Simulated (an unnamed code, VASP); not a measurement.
# Te2Mo in two plane-wave programs, part 2 of 3

Wanted: the spread between two codes on one cell, functional and k mesh.

VASP 6.6.1 and the unnamed code.

So far: Starting point; the unnamed code: zone-centre phonons, PBEsol.

### Step 3. VASP: zone-centre phonons, PBEsol

Level of this step: PBEsol, no spin polarisation; plane waves and PAW (Te, Mo_sv) (VASP).

The same cell, functional, mesh and smearing now go to VASP, with its own data sets and cutoff.

Lines of VASP's logs that name or quote its potential files are left out.

INCAR reads:

```
SYSTEM = Te2Mo
PREC = Accurate
ENCUT = 450
EDIFF = 1E-08
NELM = 100
ISMEAR = 0
SIGMA = 0.03
LREAL = .FALSE.
ALGO = Normal
GGA = PS
NBANDS = 32
LASPH = .TRUE.
LORBIT = 11
LWAVE = .FALSE.
LCHARG = .FALSE.
KPAR = 8
IBRION = 6
NFREE = 2
POTIM = 0.015
NSW = 1
ISIF = 2
```

POSCAR reads:

```
Te2Mo
1.0
    3.4940891128      0.0000000000      0.0000000000
   -1.7470445564      3.0259699348      0.0000000000
    0.0000000000      0.0000000000     13.9982596966
Te Mo
4 2
Direct
    0.6666666667      0.3333333333      0.3791054946
    0.3333333333      0.6666666667      0.8791054946
    0.6666666667      0.3333333333      0.1208945054
    0.3333333333      0.6666666667      0.6208945054
    0.6666666667      0.3333333333      0.7500000000
    0.3333333333      0.6666666667      0.2500000000
```

KPOINTS reads:

```
Automatic mesh
0
Gamma
8 8 2
0 0 0
```

Potentials, in the order of the species: Te and Mo_sv (PBE family, release 64).

The run is started by

```
mpirun -np 8 vasp_std
```

Numbers of over 12 decimals in the logs are rounded to 6 here.

Output:

```text
[banner, memory and clock lines left out]
running    8 mpi-ranks, on    1 nodes
 distrk:  each k-point on    1 cores,    8 groups
 distr:  one band on    1 cores,    1 groups

 POSCAR found type information on POSCAR TeMo
 POSCAR found :  2 types and       6 ions
|                                                                             |
|           W    W    AA    RRRRR   N    N  II  N    N   GGGG   !!!           |
|           W    W   A  A   R    R  NN   N  II  NN   N  G    G  !!!           |
|           W    W  A    A  R    R  N N  N  II  N N  N  G       !!!           |
|           W WW W  AAAAAA  RRRRR   N  N N  II  N  N N  G  GGG   !            |
|           WW  WW  A    A  R   R   N   NN  II  N   NN  G    G                |
|           W    W  A    A  R    R  N    N  II  N    N   GGGG   !!!           |
|                                                                             |
|     For optimal performance we recommend to set                             |
|       NCORE = 2 up to number-of-cores-per-socket                            |
|     NCORE specifies how many cores store one orbital (NPAR=cpu/NCORE).      |
|     This setting can greatly improve the performance of VASP for DFT.       |
|     The default, NCORE=1 might be grossly inefficient on modern             |
|     multi-core architectures or massively parallel machines. Do your        |
|     Unfortunately you need to use the default for GW and RPA                |
|     calculations (for HF NCORE is supported but not extensively tested      |
|     yet).                                                                   |
|                                                                             |

|                                                                             |
|               ----> ADVICE to this user running VASP <----                  |
|                                                                             |
|     You enforced a specific xc type in the INCAR file but a different       |
|     [... a line on the potential file left out ...]
|     I HOPE YOU KNOW WHAT YOU ARE DOING!                                     |
|                                                                             |

 LDA part: xc-table for (Slater+PW92), standard interpolation
 POSCAR, INCAR and KPOINTS ok, starting setup
 FFT: planning ... GRIDC
 FFT: planning ... GRID_SOFT
 FFT: planning ... GRID
 WAVECAR not read
 entering main loop
       N       E                     dE             d eps       ncg     rms          rms(c)
DAV:   1     0.365328618842E+03    0.36533E+03   -0.25340E+04  1520   0.130E+03
DAV:   2    -0.197678717062E+02   -0.38510E+03   -0.37646E+03  1584   0.325E+02
DAV:   3    -0.403240697257E+02   -0.20556E+02   -0.20319E+02  1600   0.636E+01
DAV:   4    -0.408472896781E+02   -0.52322E+00   -0.52151E+00  1600   0.996E+00
DAV:   5    -0.408609104463E+02   -0.13621E-01   -0.13616E-01  1680   0.163E+00    0.234E+01
DAV:   6    -0.399224706612E+02    0.93844E+00   -0.85032E+00  1448   0.148E+01    0.906E+00
DAV:   7    -0.398356030692E+02    0.86868E-01   -0.76828E+00  1408   0.116E+01    0.643E+00
DAV:   8    -0.394007180966E+02    0.43488E+00   -0.16392E+00  1536   0.600E+00    0.325E+00
DAV:   9    -0.394010275368E+02   -0.30944E-03   -0.23247E-01  1672   0.218E+00    0.134E+00
DAV:  10    -0.393937521649E+02    0.72754E-02   -0.48722E-02  1496   0.117E+00    0.375E-01
DAV:  11    -0.393938845643E+02   -0.13240E-03   -0.27610E-03  1640   0.258E-01    0.282E-01
DAV:  12    -0.393938099483E+02    0.74616E-04   -0.30388E-04  1528   0.834E-02    0.198E-01
DAV:  13    -0.393937575652E+02    0.52383E-04   -0.14843E-04  1640   0.639E-02    0.929E-02
DAV:  14    -0.393937553864E+02    0.21788E-05   -0.11486E-05  1592   0.138E-02    0.651E-02
DAV:  15    -0.393937536367E+02    0.17497E-05   -0.19772E-06  1528   0.731E-03    0.350E-02
DAV:  16    -0.393937520774E+02    0.15592E-05   -0.32074E-06  1512   0.836E-03    0.169E-02
DAV:  17    -0.393937517835E+02    0.29395E-06   -0.62410E-07  1600   0.347E-03    0.317E-03
DAV:  18    -0.393937517332E+02    0.50319E-07   -0.14849E-07  1648   0.175E-03    0.677E-04
DAV:  19    -0.393937517391E+02   -0.58817E-08   -0.84598E-09   864   0.468E-04
   1 F= -.39393752E+02 E0= -.39393752E+02  d E =-.160630E-49
[... from here on, the cycles between the ionic steps are left out ...]
   2 F= -.39392979E+02 E0= -.39392979E+02  d E =-.100370E-48
   3 F= -.39392979E+02 E0= -.39392979E+02  d E =-.452698E-51
   4 F= -.39392360E+02 E0= -.39392360E+02  d E =-.257593E-48
   5 F= -.39392338E+02 E0= -.39392338E+02  d E =-.143200E-50
   6 F= -.39392142E+02 E0= -.39392142E+02  d E =-.140311E-48
   7 F= -.39392142E+02 E0= -.39392142E+02  d E =-.564042E-11
   8 F= -.39391326E+02 E0= -.39391326E+02  d E =-.225910E-46
 Finite differences progress:
  Degree of freedom:   4/  4
  Displacement:        1/  2
  Total:               7/  8
 bond charge predicted
       N       E                     dE             d eps       ncg     rms          rms(c)
DAV:   1    -0.393755399498E+02    0.15786E-01   -0.64233E+00  1280   0.164E+01    0.531E-01
DAV:   2    -0.393916068267E+02   -0.16067E-01   -0.17072E-01  1480   0.240E+00    0.140E-01
DAV:   3    -0.393913301310E+02    0.27670E-03   -0.23252E-03  1592   0.274E-01    0.111E-01
DAV:   4    -0.393913377368E+02   -0.76059E-05   -0.55245E-04  1520   0.111E-01    0.604E-02
DAV:   5    -0.393913263097E+02    0.11427E-04   -0.53508E-05  1648   0.397E-02    0.391E-02
DAV:   6    -0.393913262944E+02    0.15216E-07   -0.11442E-05  1640   0.196E-02    0.239E-02
DAV:   7    -0.393913263827E+02   -0.88231E-07   -0.46112E-06  1608   0.129E-02    0.871E-03
DAV:   8    -0.393913263114E+02    0.71222E-07   -0.43352E-07  1512   0.460E-03    0.580E-03
DAV:   9    -0.393913262676E+02    0.43797E-07   -0.12819E-07  1688   0.188E-03    0.281E-03
DAV:  10    -0.393913262515E+02    0.16157E-07   -0.65999E-08  1368   0.123E-03    0.125E-03
DAV:  11    -0.393913262453E+02    0.62164E-08   -0.15762E-08   816   0.623E-04
   9 F= -.39391326E+02 E0= -.39391326E+02  d E =-.825245E-51
 Finite differences progress:
  Degree of freedom:   4/  4
  Displacement:        2/  2
  Total:               8/  8
```

From OUTCAR (step 3):

```text
ion  position               nearest neighbor table
   1  0.667  0.333  0.379-   6 2.71   6 2.71   6 2.71   3 3.61
   2  0.333  0.667  0.879-   5 2.71   5 2.71   5 2.71   4 3.61
   3  0.667  0.333  0.121-   6 2.71   6 2.71   6 2.71   1 3.61
   4  0.333  0.667  0.621-   5 2.71   5 2.71   5 2.71   2 3.61
   5  0.667  0.333  0.750-   2 2.71   4 2.71   2 2.71   4 2.71   2 2.71   4 2.71
   6  0.333  0.667  0.250-   1 2.71   3 2.71   1 2.71   3 2.71   1 2.71   3 2.71

  LATTYP: Found a hexagonal cell.
 ALAT       =     3.4940891128
 C/A-ratio  =     4.0062686568

 Subroutine GETGRP returns: Found 24 space group operations
 (whereof 12 operations were pure point group operations)

The static configuration has the point symmetry D_3d.
 The point group associated with its full space group is D_6h.

 Found     20 irreducible k-points:

   k-points           NKPTS =     20   k-points in BZ     NKDIM =     20   number of bands    NBANDS=     32

   dimension x,y,z NGX =    24 NGY =   24 NGZ =   98
   dimension x,y,z NGXF=    48 NGYF=   48 NGZF=  196

   ENCUT  =  450.0 eV  33.07 Ry    5.75 a.u.   6.04  6.04 24.21*2*pi/ulx,y,z

   NELECT =      52.0000    total number of electrons

 k-points in reciprocal lattice and weights: Automatic mesh
   0.00000000  0.00000000  0.00000000       0.008
   0.12500000 -0.00000000  0.00000000       0.047
   0.25000000 -0.00000000  0.00000000       0.047
   0.37500000 -0.00000000  0.00000000       0.047
   0.50000000 -0.00000000  0.00000000       0.023
   0.12500000  0.12500000  0.00000000       0.047
   0.25000000  0.12500000  0.00000000       0.094
   0.37500000  0.12500000  0.00000000       0.094
   0.25000000  0.25000000  0.00000000       0.047
[...]
0.25000000  0.25000000  0.50000000       0.047
   0.37500000  0.25000000  0.50000000       0.047

 average (electrostatic) potential at core
       1 -85.8785       2 -85.8903       3 -85.8828       4 -85.8715       5 -73.1190
       6 -73.1190

 E-fermi :   8.4435

 k-point     1 :       0.0000    0.0000    0.0000
  band No.  band energies     occupation
    ...
     22       7.1411      2.00000
     23       7.1746      2.00000
     24       7.1746      2.00000
     25       7.7799      2.00000
     26       8.1308      2.00000
     27      11.1580      0.00000
     28      11.1580      0.00000
     29      11.2878      0.00000
     30      11.2878      0.00000
     31      11.3970      0.00000
    ...

 k-point     2 :       0.1250   -0.0000    0.0000
  band No.  band energies     occupation
    ...
     22       6.9026      2.00000
     23       7.0687      2.00000
     24       7.0941      2.00000
     25       7.8968      2.00000
     26       8.0419      2.00000
     27      10.4557      0.00000
     28      10.5395      0.00000
     29      10.5560      0.00000
     30      10.6197      0.00000
     31      10.8983      0.00000
    ...

 k-point     3 :       0.2500   -0.0000    0.0000
  band No.  band energies     occupation
    ...
     22       6.9813      2.00000
     23       7.0227      2.00000
     24       7.0570      2.00000
     25       7.2317      2.00000
     26       7.3269      2.00000
     27       9.3400      0.00000
     28       9.9259      0.00000
     29      10.0913      0.00000
     30      10.1219      0.00000
     31      10.4067      0.00000
    ...

  FREE ENERGIE OF THE ION-ELECTRON SYSTEM (eV)
  ---------------------------------------------------
  free  energy   TOTEN  =       -39.3913262453 eV

  energy  without entropy=      -39.3913262453  energy(sigma->0) =      -39.39132625

 Eigenvectors and eigenvalues of the dynamical matrix
 ----------------------------------------------------

   1 f  =    8.757643 THz    55.025891 2PiTHz  292.123513 cm-1    36.218683 meV
             X         Y         Z           dx          dy          dz
      1.747045  1.008657  5.306817     0.000000    0.000000   -0.260292
     -0.000000  2.017313 12.305947     0.000000    0.000000    0.260292
      1.747045  1.008657  1.692313     0.000000    0.000000   -0.260292
     -0.000000  2.017313  8.691443     0.000000    0.000000    0.260292
      1.747045  1.008657 10.498695     0.000000    0.000000   -0.603736
     -0.000000  2.017313  3.499565    -0.000000   -0.000000    0.603736

   2 f  =    8.596299 THz    54.012139 2PiTHz  286.741665 cm-1    35.551419 meV
             X         Y         Z           dx          dy          dz
      1.747045  1.008657  5.306817     0.000000    0.000000    0.261364
     -0.000000  2.017313 12.305947     0.000000   -0.000000    0.261364
      1.747045  1.008657  1.692313     0.000000    0.000000    0.261364
     -0.000000  2.017313  8.691443     0.000000   -0.000000    0.261364
      1.747045  1.008657 10.498695     0.000000    0.000000   -0.602808
     -0.000000  2.017313  3.499565    -0.000000   -0.000000   -0.602808

   3 f  =    7.066698 THz    44.401376 2PiTHz  235.719686 cm-1    29.225503 meV
             X         Y         Z           dx          dy          dz
      1.747045  1.008657  5.306817    -0.000001    0.259612    0.000000
     -0.000000  2.017313 12.305947     0.000001   -0.259612   -0.000000
      1.747045  1.008657  1.692313    -0.000001    0.259612   -0.000000
     -0.000000  2.017313  8.691443     0.000001   -0.259612   -0.000000
      1.747045  1.008657 10.498695    -0.000002    0.604321   -0.000000
     -0.000000  2.017313  3.499565     0.000002   -0.604321   -0.000000

   4 f  =    7.066698 THz    44.401376 2PiTHz  235.719686 cm-1    29.225503 meV
             X         Y         Z           dx          dy          dz
      1.747045  1.008657  5.306817    -0.259612   -0.000001   -0.000000
     -0.000000  2.017313 12.305947     0.259612    0.000001    0.000000
      1.747045  1.008657  1.692313    -0.259612   -0.000001   -0.000000
     -0.000000  2.017313  8.691443     0.259612    0.000001   -0.000000
      1.747045  1.008657 10.498695    -0.604321   -0.000002   -0.000000
     -0.000000  2.017313  3.499565     0.604321    0.000002   -0.000000

   5 f  =    7.063360 THz    44.380397 2PiTHz  235.608315 cm-1    29.211695 meV
             X         Y         Z           dx          dy          dz
      1.747045  1.008657  5.306817     0.000002    0.261328    0.000000
     -0.000000  2.017313 12.305947     0.000002    0.261328    0.000000
      1.747045  1.008657  1.692313     0.000002    0.261328    0.000000
     -0.000000  2.017313  8.691443     0.000002    0.261328   -0.000000
      1.747045  1.008657 10.498695    -0.000004   -0.602839   -0.000000
     -0.000000  2.017313  3.499565    -0.000004   -0.602839   -0.000000

   6 f  =    7.063360 THz    44.380397 2PiTHz  235.608315 cm-1    29.211695 meV
             X         Y         Z           dx          dy          dz
      1.747045  1.008657  5.306817     0.261328   -0.000002   -0.000000
     -0.000000  2.017313 12.305947     0.261328   -0.000002   -0.000000
      1.747045  1.008657  1.692313     0.261328   -0.000002    0.000000
     -0.000000  2.017313  8.691443     0.261328   -0.000002    0.000000
      1.747045  1.008657 10.498695    -0.602839    0.000004    0.000000
     -0.000000  2.017313  3.499565    -0.602839    0.000004    0.000000

   7 f  =    5.224861 THz    32.828770 2PiTHz  174.282603 cm-1    21.608279 meV
             X         Y         Z           dx          dy          dz
      1.747045  1.008657  5.306817    -0.000000    0.000000   -0.500000
     -0.000000  2.017313 12.305947     0.000000    0.000000   -0.500000
      1.747045  1.008657  1.692313    -0.000000    0.000000    0.500000
     -0.000000  2.017313  8.691443    -0.000000   -0.000000    0.500000
      1.747045  1.008657 10.498695     0.000000   -0.000000   -0.000000
     -0.000000  2.017313  3.499565     0.000000   -0.000000   -0.000000

   8 f  =    5.154806 THz    32.388599 2PiTHz  171.945808 cm-1    21.318554 meV
             X         Y         Z           dx          dy          dz
      1.747045  1.008657  5.306817    -0.000000   -0.000000    0.500000
     -0.000000  2.017313 12.305947     0.000000    0.000000   -0.500000
      1.747045  1.008657  1.692313     0.000000   -0.000000   -0.500000
     -0.000000  2.017313  8.691443    -0.000000   -0.000000    0.500000
      1.747045  1.008657 10.498695     0.000000   -0.000000    0.000000
     -0.000000  2.017313  3.499565     0.000000    0.000000    0.000000

   9 f  =    3.566237 THz    22.407330 2PiTHz  118.956872 cm-1    14.748766 meV
             X         Y         Z           dx          dy          dz
      1.747045  1.008657  5.306817     0.000004    0.500000    0.000000
     -0.000000  2.017313 12.305947     0.000004    0.500000    0.000000
      1.747045  1.008657  1.692313    -0.000004   -0.500000    0.000000
     -0.000000  2.017313  8.691443    -0.000004   -0.500000   -0.000000
      1.747045  1.008657 10.498695     0.000000   -0.000000   -0.000000
     -0.000000  2.017313  3.499565     0.000000   -0.000000   -0.000000

  10 f  =    3.566237 THz    22.407330 2PiTHz  118.956872 cm-1    14.748766 meV
             X         Y         Z           dx          dy          dz
      1.747045  1.008657  5.306817    -0.500000    0.000004   -0.000000
     -0.000000  2.017313 12.305947    -0.500000    0.000004    0.000000
      1.747045  1.008657  1.692313     0.500000   -0.000004    0.000000
     -0.000000  2.017313  8.691443     0.500000   -0.000004   -0.000000
      1.747045  1.008657 10.498695    -0.000000    0.000000   -0.000000
     -0.000000  2.017313  3.499565     0.000000    0.000000    0.000000

  11 f  =    3.511745 THz    22.064945 2PiTHz  117.139208 cm-1    14.523404 meV
             X         Y         Z           dx          dy          dz
      1.747045  1.008657  5.306817     0.000002   -0.500000    0.000000
     -0.000000  2.017313 12.305947    -0.000002    0.500000    0.000000
      1.747045  1.008657  1.692313    -0.000002    0.500000   -0.000000
     -0.000000  2.017313  8.691443     0.000002   -0.500000   -0.000000
      1.747045  1.008657 10.498695     0.000000   -0.000000   -0.000000
     -0.000000  2.017313  3.499565     0.000000   -0.000000   -0.000000

  12 f  =    3.511745 THz    22.064945 2PiTHz  117.139208 cm-1    14.523404 meV
             X         Y         Z           dx          dy          dz
      1.747045  1.008657  5.306817    -0.500000   -0.000002   -0.000000
     -0.000000  2.017313 12.305947     0.500000    0.000002    0.000000
      1.747045  1.008657  1.692313     0.500000    0.000002    0.000000
     -0.000000  2.017313  8.691443    -0.500000   -0.000002   -0.000000
      1.747045  1.008657 10.498695     0.000000    0.000000    0.000000
     -0.000000  2.017313  3.499565     0.000000    0.000000   -0.000000

  13 f  =    0.979194 THz     6.152458 2PiTHz   32.662401 cm-1     4.049620 meV
             X         Y         Z           dx          dy          dz
      1.747045  1.008657  5.306817     0.000000   -0.000000   -0.426906
     -0.000000  2.017313 12.305947    -0.000000    0.000000    0.426906
      1.747045  1.008657  1.692313     0.000000   -0.000000   -0.426906
     -0.000000  2.017313  8.691443    -0.000000    0.000000    0.426906
      1.747045  1.008657 10.498695    -0.000000    0.000000    0.368108
     -0.000000  2.017313  3.499565     0.000000   -0.000000   -0.368108
    [... 42 further lines ...]
     -0.000000  2.017313  8.691443    -0.215787    0.367619    0.000000
      1.747045  1.008657 10.498695    -0.187085    0.318723    0.000000
     -0.000000  2.017313  3.499565    -0.187085    0.318723    0.000000

 ELASTIC MODULI CONTR FROM IONIC RELAXATION (kBar)
 Direction    XX          YY          ZZ          XY          YZ          ZX
 --------------------------------------------------------------------------------
 XX        -330.0404   -178.3839   -664.7463     -0.0000     -0.0000     -0.0000
 YY        -178.3839   -330.0404   -664.7463     -0.0000     -0.0000     -0.0000
 ZZ        -664.7463   -664.7463  -1738.2634     -0.0000     -0.0000     -0.0000
 XY          -0.0000     -0.0000     -0.0000    -75.8283     -0.0000     -0.0000
 YZ          -0.0000     -0.0000     -0.0000     -0.0000   -782.6404      0.0000
 ZX          -0.0000     -0.0000     -0.0000      0.0000      0.0000   -782.6393
 --------------------------------------------------------------------------------

 total charge
# of ion       s       p       d       tot
------------------------------------------
    1        1.386   1.974   0.066   3.426
    2        1.386   1.974   0.066   3.426
    3        1.386   1.974   0.066   3.426
    4        1.386   1.974   0.066   3.426
    5        2.259   6.149   4.006  12.414
    6        2.259   6.149   4.006  12.414
--------------------------------------------------
tot         10.063  20.194   8.277  38.535

[... 3 further parts left out ...]
```

CONTCAR:

```
Te2Mo
   1.00000000000000
     3.4940891127999998    0.0000000000000000    0.0000000000000000
    -1.7470445563999999    3.0259699348000000    0.0000000000000000
     0.0000000000000000    0.0000000000000000   13.9982596965999999
  Te              Mo
     4     2
Direct
     0.6666666667000030    0.3333333332999970    0.3791054945999974
     0.3333333332999970    0.6666666667000030    0.8791054945999974
     0.6666666667000030    0.3333333332999970    0.1208945054000026
     0.3333333332999970    0.6666666667000030    0.6208945054000026
     0.6666666667000030    0.3333333332999970    0.7489284382255286
     0.3333333332999970    0.6666666667000030    0.2500000000000000
```

This run has no spin polarisation, although Mo can carry a moment. The last energy, forces, stress and levels in OUTCAR belong to the last displaced cell, not to the cell of POSCAR.

### Step 4. Comparison

Known differences besides the PAW data sets themselves: the data sets hold 92 valence electrons in the unnamed code (default PAW (the set named soft_2) files) and 52 in VASP; the cutoff is 420 eV in the unnamed code and 450 eV in VASP; the unnamed code makes its cores anew for this functional, VASP keeps those of its PBE data sets; VASP uses finite displacements, the unnamed code perturbation theory. Total energies have different zeros and are not compared.

Compared:

```tsv
quantity	unnamed code	VASP	difference
mode 4 to 5 (cm⁻¹)	25.7	26.0	-0.3
mode 6 (cm⁻¹)	32.7	32.7	+0.1
mode 7 to 8 (cm⁻¹)	117.1	117.1	-0.03 %
mode 9 to 10 (cm⁻¹)	118.9	119.0	-0.04 %
mode 11 (cm⁻¹)	171.3	171.9	-0.37 %
mode 12 (cm⁻¹)	173.6	174.3	-0.37 %
mode 13 to 16 (cm⁻¹)	235.6	235.6	-0.02 %
mode 17 (cm⁻¹)	286.0	286.7	-0.27 %
mode 18 (cm⁻¹)	291.1	292.1	-0.34 %
```

(Continued in part 3 of 3.)

[Lines on the potential files, build, host, timing and source positions are cut from VASP's logs without a mark.]

[Logs are printed without paths, hosts, clocks, repeated set-up lines and the standing remarks that a program may print on its own settings, such as how far it seeks lower states.]

[Hosts, paths, dates, database ids (printed as entryN), source tags and the programs' standing remarks are cut or masked in the printed files.]
